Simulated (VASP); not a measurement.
# What goes wrong when the modes of BPO4 are computed with a bad input, part 2 of 3

Some phonon runs on BPO4 get a fault in the input on purpose. Which of them show, and how? The starting structure is a measured crystal structure from the Crystallography Open Database.

VASP 6.6.1.

The database entry behind the starting cell is an old determination (1934), so it need not match the best structure at ambient conditions.

**2. Reference modes (continued)**

Level of this step: LDA; plane waves and PAW (P, O, B) (VASP).

From OUTCAR (step 2):

```text
ion  position               nearest neighbor table
   1  0.000  0.000  0.000-   2 1.53   3 1.53   4 1.53   5 1.53
   2  0.013  0.614  0.881-   6 1.45   1 1.53
   3  0.868  0.987  0.601-   6 1.45   1 1.53
   4  0.733  0.132  0.119-   6 1.45   1 1.53
   5  0.386  0.267  0.399-   6 1.45   1 1.53
   6  0.750  0.250  0.500-   2 1.45   3 1.45   4 1.45   5 1.45

  LATTYP: Found a body centered tetragonal cell.
 ALAT       =     4.3167830112
 C/A-ratio  =     1.5353892183

 Subroutine GETGRP returns: Found  4 space group operations
 (whereof  4 operations were pure point group operations)

The static configuration has the point symmetry S_4 .

 Found     78 irreducible k-points:

   k-points           NKPTS =     78   k-points in BZ     NKDIM =     78   number of bands    NBANDS=     22

   dimension x,y,z NGX =    36 NGY =   36 NGZ =   36
   dimension x,y,z NGXF=    72 NGYF=   72 NGZF=   72

   ENCUT  =  520.0 eV  38.22 Ry    6.18 a.u.   8.38  8.38  8.38*2*pi/ulx,y,z

   NELECT =      32.0000    total number of electrons

 k-points in reciprocal lattice and weights: Automatic mesh
   0.00000000  0.00000000  0.00000000       0.002
   0.12500000 -0.00000000 -0.00000000       0.016
   0.25000000 -0.00000000 -0.00000000       0.016
   0.37500000 -0.00000000  0.00000000       0.016
   0.50000000 -0.00000000 -0.00000000       0.008
   0.12500000  0.12500000  0.00000000       0.016
   0.25000000  0.12500000  0.00000000       0.016
  -0.12500000 -0.25000000 -0.00000000       0.016
   0.37500000  0.12500000 -0.00000000       0.016
[...]
-0.37500000 -0.37500000  0.37500000       0.004
   0.50000000  0.50000000  0.50000000       0.002

 average (electrostatic) potential at core
       1 -88.8359       2 -73.9365       3 -73.9365       4 -73.9365       5 -73.9365
       6 -36.0203

  Total        0.0012177      0.0012177      0.0039490      0.0000000      0.0000000      0.0000000
  in kB        0.0315926      0.0315926      0.1024527      0.0000001      0.0000000      0.0000000
  external PRESSURE =       0.0552126 kB  Pullay stress =       0.0000000 kB

  energy-cutoff  :      520.00
  volume of cell :       61.75
      direct lattice vectors                 reciprocal lattice vectors
    -2.158391506  2.158391505  3.313971046    -0.000000000  0.231653988  0.150876394
     2.158391506 -2.158391505  3.313971046     0.231653988  0.000000000  0.150876394
     2.158391505  2.158391506 -3.313971046     0.231653988  0.231653988  0.000000000

 POSITION                                       TOTAL-FORCE (eV/Angst)
 -----------------------------------------------------------------------------------
      0.00000      0.00000      0.00000         0.000000     -0.000000     -0.000000
      3.19760      0.60527     -0.84120         0.001086     -0.000961     -0.000908
      1.55312      1.03921      4.15517         0.000961      0.001086      0.000908
     -1.03921      1.55312      2.47277        -0.001086      0.000961     -0.000908
      0.60527      1.11918      0.84120        -0.000961     -0.001086      0.000908
     -0.00000      2.15839      1.65699         0.000000      0.000000     -0.000000
 -----------------------------------------------------------------------------------
    total drift:                               -0.000001      0.000000     -0.000000

 MACROSCOPIC STATIC DIELECTRIC TENSOR (including local field effects in DFT)
 ------------------------------------------------------
           2.640538    -0.000000     0.000000
           0.000000     2.640538    -0.000000
           0.000000    -0.000000     2.662651
 ------------------------------------------------------

 PIEZOELECTRIC TENSOR (including local field effects)  for field in x, y, z        (C/m^2)
          XX          YY          ZZ          XY          YZ          ZX
  --------------------------------------------------------------------------------
  x     0.00000    -0.00000     0.00000     0.00000    -0.34805     0.04645
  y     0.00000     0.00000    -0.00000     0.00000    -0.04645    -0.34805
  z     0.06700    -0.06700     0.00000    -0.47923    -0.00000     0.00000

 BORN EFFECTIVE CHARGES (including local field effects) (in |e|, cummulative output)
 ---------------------------------------------------------------------------------
 ion    1
    1     3.70454    -0.48515     0.00000
    2     0.48515     3.70454    -0.00000
    3     0.00000    -0.00000     3.76571
 ion    2
    1    -2.11152    -0.00294    -0.89747
    2     0.01592    -1.08140     0.00150
    3    -0.86819     0.00421    -1.64277
 ion    3
    1    -1.08140    -0.01592     0.00150
    2     0.00294    -2.11152     0.89747
    3     0.00421     0.86819    -1.64277
 ion    4
    1    -2.11152    -0.00294     0.89747
    2     0.01592    -1.08140    -0.00150
    3     0.86819    -0.00421    -1.64277
 ion    5
    1    -1.08140    -0.01592    -0.00150
    2     0.00294    -2.11152    -0.89747
    3    -0.00421    -0.86819    -1.64277
 ion    6
    1     2.68131     0.52287     0.00000
    2    -0.52287     2.68131    -0.00000
    3     0.00000    -0.00000     2.80538

 Eigenvectors and eigenvalues of the dynamical matrix
 ----------------------------------------------------

   1 f  =   33.500040 THz   210.486961 2PiTHz 1117.441065 cm-1   138.544972 meV
             X         Y         Z           dx          dy          dz
      0.000000  0.000000  0.000000    -0.000000    0.000000    0.000000
      3.197604  0.605273 -0.841204     0.388462   -0.026126    0.313711
      1.553118  1.039213  4.155175     0.026126    0.388462   -0.313711
     -1.039213  1.553118  2.472767    -0.388462    0.026126    0.313711
      0.605273  1.119179  0.841204    -0.026126   -0.388462   -0.313711
     -0.000000  2.158392  1.656986    -0.000000   -0.000000    0.000000

   2 f  =   32.158718 THz   202.059183 2PiTHz 1072.699357 cm-1   132.997710 meV
             X         Y         Z           dx          dy          dz
      0.000000  0.000000  0.000000     0.065534   -0.518896   -0.000000
      3.197604  0.605273 -0.841204    -0.240365    0.001294   -0.206271
      1.553118  1.039213  4.155175     0.140049    0.372698   -0.308253
     -1.039213  1.553118  2.472767    -0.240365    0.001294    0.206271
      0.605273  1.119179  0.841204     0.140049    0.372698    0.308253
     -0.000000  2.158392  1.656986     0.133145   -0.031609    0.000000

   3 f  =   32.158718 THz   202.059183 2PiTHz 1072.699357 cm-1   132.997710 meV
             X         Y         Z           dx          dy          dz
      0.000000  0.000000  0.000000    -0.518896   -0.065534   -0.000000
      3.197604  0.605273 -0.841204     0.372698   -0.140049    0.308253
      1.553118  1.039213  4.155175     0.001294    0.240365   -0.206271
     -1.039213  1.553118  2.472767     0.372698   -0.140049   -0.308253
      0.605273  1.119179  0.841204     0.001294    0.240365    0.206271
     -0.000000  2.158392  1.656986    -0.031609   -0.133145   -0.000000

   4 f  =   31.528140 THz   198.097145 2PiTHz 1051.665543 cm-1   130.389851 meV
             X         Y         Z           dx          dy          dz
      0.000000  0.000000  0.000000    -0.000000   -0.000000    0.520340
      3.197604  0.605273 -0.841204    -0.361850    0.073056   -0.205878
      1.553118  1.039213  4.155175     0.073056    0.361850   -0.205878
     -1.039213  1.553118  2.472767     0.361850   -0.073056   -0.205878
      0.605273  1.119179  0.841204    -0.073056   -0.361850   -0.205878
     -0.000000  2.158392  1.656986    -0.000000   -0.000000    0.120875

   5 f  =   28.225725 THz   177.347458 2PiTHz  941.508829 cm-1   116.732165 meV
             X         Y         Z           dx          dy          dz
      0.000000  0.000000  0.000000     0.197808    0.290220   -0.000000
      3.197604  0.605273 -0.841204    -0.052932    0.035830    0.008238
      1.553118  1.039213  4.155175    -0.219904    0.090667   -0.065620
     -1.039213  1.553118  2.472767    -0.052932    0.035830   -0.008238
      0.605273  1.119179  0.841204    -0.219904    0.090667    0.065620
     -0.000000  2.158392  1.656986     0.328901   -0.798995    0.000000

   6 f  =   28.225725 THz   177.347458 2PiTHz  941.508829 cm-1   116.732165 meV
             X         Y         Z           dx          dy          dz
      0.000000  0.000000  0.000000    -0.290220    0.197808   -0.000000
      3.197604  0.605273 -0.841204    -0.090667   -0.219904   -0.065620
      1.553118  1.039213  4.155175    -0.035830   -0.052932   -0.008238
     -1.039213  1.553118  2.472767    -0.090667   -0.219904    0.065620
      0.605273  1.119179  0.841204    -0.035830   -0.052932    0.008238
     -0.000000  2.158392  1.656986     0.798995    0.328901    0.000000

   7 f  =   28.026073 THz   176.093007 2PiTHz  934.849152 cm-1   115.906470 meV
             X         Y         Z           dx          dy          dz
      0.000000  0.000000  0.000000     0.000000    0.000000    0.383961
      3.197604  0.605273 -0.841204     0.056433    0.101378    0.049007
      1.553118  1.039213  4.155175     0.101378   -0.056433    0.049007
     -1.039213  1.553118  2.472767    -0.056433   -0.101378    0.049007
      0.605273  1.119179  0.841204    -0.101378    0.056433    0.049007
     -0.000000  2.158392  1.656986     0.000000   -0.000000   -0.888323

   8 f  =   18.059045 THz   113.468327 2PiTHz  602.384906 cm-1    74.686176 meV
             X         Y         Z           dx          dy          dz
      0.000000  0.000000  0.000000    -0.417095    0.350961   -0.000000
      3.197604  0.605273 -0.841204    -0.072245   -0.077710   -0.285612
      1.553118  1.039213  4.155175     0.437373   -0.039240    0.035165
     -1.039213  1.553118  2.472767    -0.072245   -0.077710    0.285612
      0.605273  1.119179  0.841204     0.437373   -0.039240   -0.035165
     -0.000000  2.158392  1.656986    -0.182300   -0.309544   -0.000000

   9 f  =   18.059045 THz   113.468327 2PiTHz  602.384906 cm-1    74.686176 meV
             X         Y         Z           dx          dy          dz
      0.000000  0.000000  0.000000     0.350961    0.417095   -0.000000
      3.197604  0.605273 -0.841204    -0.039240   -0.437373   -0.035165
      1.553118  1.039213  4.155175    -0.077710    0.072245   -0.285612
     -1.039213  1.553118  2.472767    -0.039240   -0.437373    0.035165
      0.605273  1.119179  0.841204    -0.077710    0.072245    0.285612
     -0.000000  2.158392  1.656986    -0.309544    0.182300   -0.000000

  10 f  =   17.592749 THz   110.538502 2PiTHz  586.830939 cm-1    72.757731 meV
             X         Y         Z           dx          dy          dz
      0.000000  0.000000  0.000000     0.000000    0.000000    0.086276
      3.197604  0.605273 -0.841204     0.188582    0.433569   -0.084253
      1.553118  1.039213  4.155175     0.433569   -0.188582   -0.084253
     -1.039213  1.553118  2.472767    -0.188582   -0.433569   -0.084253
      0.605273  1.119179  0.841204    -0.433569    0.188582   -0.084253
     -0.000000  2.158392  1.656986    -0.000000   -0.000000    0.264541

  11 f  =   15.780436 THz    99.151404 2PiTHz  526.378686 cm-1    65.262610 meV
             X         Y         Z           dx          dy          dz
      0.000000  0.000000  0.000000     0.000000    0.000000    0.530699
      3.197604  0.605273 -0.841204     0.283402   -0.215414   -0.216425
      1.553118  1.039213  4.155175    -0.215414   -0.283402   -0.216425
     -1.039213  1.553118  2.472767    -0.283402    0.215414   -0.216425
      0.605273  1.119179  0.841204     0.215414    0.283402   -0.216425
     -0.000000  2.158392  1.656986    -0.000000   -0.000000    0.155307

  12 f  =   14.268353 THz    89.650703 2PiTHz  475.941011 cm-1    59.009138 meV
             X         Y         Z           dx          dy          dz
      0.000000  0.000000  0.000000    -0.000000    0.000000   -0.000000
      3.197604  0.605273 -0.841204     0.007697   -0.497338   -0.050948
      1.553118  1.039213  4.155175     0.497338    0.007697    0.050948
     -1.039213  1.553118  2.472767    -0.007697    0.497338   -0.050948
      0.605273  1.119179  0.841204    -0.497338   -0.007697    0.050948
     -0.000000  2.158392  1.656986    -0.000000   -0.000000   -0.000000

  13 f  =   13.439015 THz    84.439821 2PiTHz  448.277286 cm-1    55.579275 meV
             X         Y         Z           dx          dy          dz
      0.000000  0.000000  0.000000    -0.000000   -0.000000    0.000000
      3.197604  0.605273 -0.841204    -0.314703   -0.044412    0.385992
      1.553118  1.039213  4.155175     0.044412   -0.314703   -0.385992
     -1.039213  1.553118  2.472767     0.314703    0.044412    0.385992
      0.605273  1.119179  0.841204    -0.044412    0.314703   -0.385992
     -0.000000  2.158392  1.656986     0.000000    0.000000   -0.000000
    [... 43 further lines ...]
      0.605273  1.119179  0.841204    -0.291731    0.257238   -0.001005
     -0.000000  2.158392  1.656986    -0.240228    0.210776   -0.000000

 MACROSCOPIC STATIC DIELECTRIC TENSOR IONIC CONTRIBUTION
 ------------------------------------------------------
           2.031270    -0.000000     0.000000
          -0.000000     2.031270    -0.000000
           0.000000    -0.000000     2.435973
 ------------------------------------------------------

 ELASTIC MODULI CONTR FROM IONIC RELAXATION (kBar)
 Direction    XX          YY          ZZ          XY          YZ          ZX
 --------------------------------------------------------------------------------
 XX       -2352.8994  -1430.2988  -1453.0554    344.1172      0.0000     -0.0000
 YY       -1430.2988  -2352.8994  -1453.0554   -356.8119      0.0000     -0.0000
 ZZ       -1453.0554  -1453.0554  -1119.6154     -4.5687      0.0000     -0.0000
 XY         344.1172   -356.8119     -4.5687  -1089.4886     -0.0000      0.0000
 YZ           0.0000      0.0000      0.0000      0.0000  -1795.4360     -0.6132
 ZX          -0.0000     -0.0000     -0.0000      0.0000     -0.6132  -1789.7118
 --------------------------------------------------------------------------------

 PIEZOELECTRIC TENSOR IONIC CONTR  for field in x, y, z        (C/m^2)
          XX          YY          ZZ          XY          YZ          ZX
  --------------------------------------------------------------------------------
  x     0.00000     0.00000     0.00000    -0.00000     0.35006    -0.16802
  y    -0.00000     0.00000     0.00000    -0.00000     0.16740     0.35249
  z    -0.26990     0.26990    -0.00000     0.75164     0.00000     0.00000
```

Energies printed during the response cycles are not total energies of the cell.

Reference: the zone-centre modes are at the top A (3) 1117.4, E (4) 1072.7, B (4) 1051.7, E (3) 941.5 cm⁻¹, at the bottom B (1) 526.4, A (2) 475.9, A (1) 448.3, E (1) 231.2 cm⁻¹, with 3 more of the listed ones between.

**3. Modes with finite displacements, else as the reference**

Against step 2 the input has IBRION = 6, NFREE = 2, POTIM = 0.015 and no LEPSILON (also changed: NSW).

Input file INCAR:

```
SYSTEM = BPO4
PREC = Accurate
ENCUT = 520
EDIFF = 1E-08
NELM = 100
ISMEAR = 0
SIGMA = 0.03
LREAL = .FALSE.
ALGO = Normal
GGA = CA
NBANDS = 22
LORBIT = 11
LWAVE = .FALSE.
LCHARG = .FALSE.
KPAR = 4
IBRION = 6
NFREE = 2
POTIM = 0.015
NSW = 1
ISIF = 2
```

Input file POSCAR:

```
BPO4
1.0
   -2.1583915058      2.1583915054      3.3139710465
    2.1583915058     -2.1583915054      3.3139710465
    2.1583915054      2.1583915058     -3.3139710465
P O B
1 4 1
Direct
    0.0000000000      0.0000000000      0.0000000000
    0.0132961121      0.6138199465      0.8809516569
    0.8676555448      0.9867038879      0.6005238344
    0.7328682896      0.1323444552      0.1190483431
    0.3861800535      0.2671317104      0.3994761656
    0.7500000000      0.2500000000      0.5000000000
```

Input file KPOINTS:

```
Automatic mesh
0
Gamma
8 8 8
0 0 0
```

The projector-augmented-wave data sets are P, O and B (LDA family, release 64).

Launch:

```console
$ mpirun -np 4 vasp_std
```

Output:

```text
[... set-up lines as in an earlier step ...]
 entering main loop
       N       E                     dE             d eps       ncg     rms          rms(c)
[... 14 cycles as in an earlier step ...]
   1 F= -.50776643E+02 E0= -.50776643E+02  d E =-.300581E-19
[... from here on, the cycles between the ionic steps are left out ...]
   2 F= -.50769820E+02 E0= -.50769820E+02  d E =-.302241E-12
   3 F= -.50769820E+02 E0= -.50769820E+02  d E =-.243823E-12
   4 F= -.50770124E+02 E0= -.50770124E+02  d E =-.329859E-26
   5 F= -.50770124E+02 E0= -.50770124E+02  d E =-.219045E-12
   6 F= -.50772429E+02 E0= -.50772429E+02  d E =-.291491E-15
   7 F= -.50772434E+02 E0= -.50772434E+02  d E =-.342754E-20
   8 F= -.50774693E+02 E0= -.50774693E+02  d E =-.814350E-17
   9 F= -.50774728E+02 E0= -.50774728E+02  d E =-.436953E-15
  10 F= -.50773815E+02 E0= -.50773815E+02  d E =-.393899E-15
  11 F= -.50773849E+02 E0= -.50773849E+02  d E =-.187326E-22
  12 F= -.50773377E+02 E0= -.50773377E+02  d E =-.152461E-13
  13 F= -.50773377E+02 E0= -.50773377E+02  d E =-.438427E-15
  14 F= -.50773349E+02 E0= -.50773349E+02  d E =-.134150E-23
  15 F= -.50773349E+02 E0= -.50773349E+02  d E =-.162680E-23
 Finite differences progress:
  Degree of freedom:   7/  7
  Displacement:        2/  2
  Total:              14/ 14
```

Run time: 9.2 min. Hardware: 4 MPI ranks of Intel Xeon Platinum 8488C (Sapphire Rapids), shared host; peak memory 2.3 GiB; 37 min of CPU time.

From OUTCAR (step 3):

```text
  Total       -0.1839929      0.2052725      0.0047528     -0.1227068     -0.0000000     -0.0000000
  in kB       -4.7735610      5.3256442      0.1233073     -3.1835379     -0.0000000     -0.0000000
  external PRESSURE =       0.2251301 kB  Pullay stress =       0.0000000 kB

 POSITION                                       TOTAL-FORCE (eV/Angst)
 -----------------------------------------------------------------------------------
      0.00000      0.00000      0.00000         0.000000     -0.000000     -0.199596
      3.19760      0.60527     -0.84120        -0.041525     -0.027146     -0.058939
      1.55312      1.03921      4.15517        -0.028692      0.049681     -0.060845
     -1.03921      1.55312      2.47277         0.041525      0.027146     -0.058939
      0.60527      1.11918      0.84120         0.028692     -0.049681     -0.060845
     -0.00000      2.15839      1.64199        -0.000000     -0.000000      0.439164
 -----------------------------------------------------------------------------------
    total drift:                               -0.000001     -0.000000     -0.000034

  FREE ENERGIE OF THE ION-ELECTRON SYSTEM (eV)
  ---------------------------------------------------
  free  energy   TOTEN  =       -50.7733489261 eV

  energy  without entropy=      -50.7733489261  energy(sigma->0) =      -50.77334893

[... 2 parts as in an earlier step ...]

[... 1 further part left out ...]
[key lines of the parts left out:]
E-fermi :   0.9164
```

The last energy, forces and stress in OUTCAR belong to the last displaced cell, not to that of POSCAR.

With finite displacements, else as the reference the modes are at the top A (3) 1117.6, E (4) 1072.8 cm⁻¹, at the bottom A (1) 448.4, E (1) 231.0 cm⁻¹, with 7 more of the listed ones between; the largest shift is -0.3 cm⁻¹, in B (2), from the reference.

(Part 2 of 3 ends here.)

[Lines on the potential files, build, host, timing and source positions are cut from VASP's logs without a mark.]

[Logs are printed without paths, hosts, clocks, repeated set-up lines and the standing remarks that a program may print on its own settings, such as how far it seeks lower states.]

[Hosts, paths, dates, database ids (printed as entryN), source tags and the programs' standing remarks are cut or masked in the printed files.]
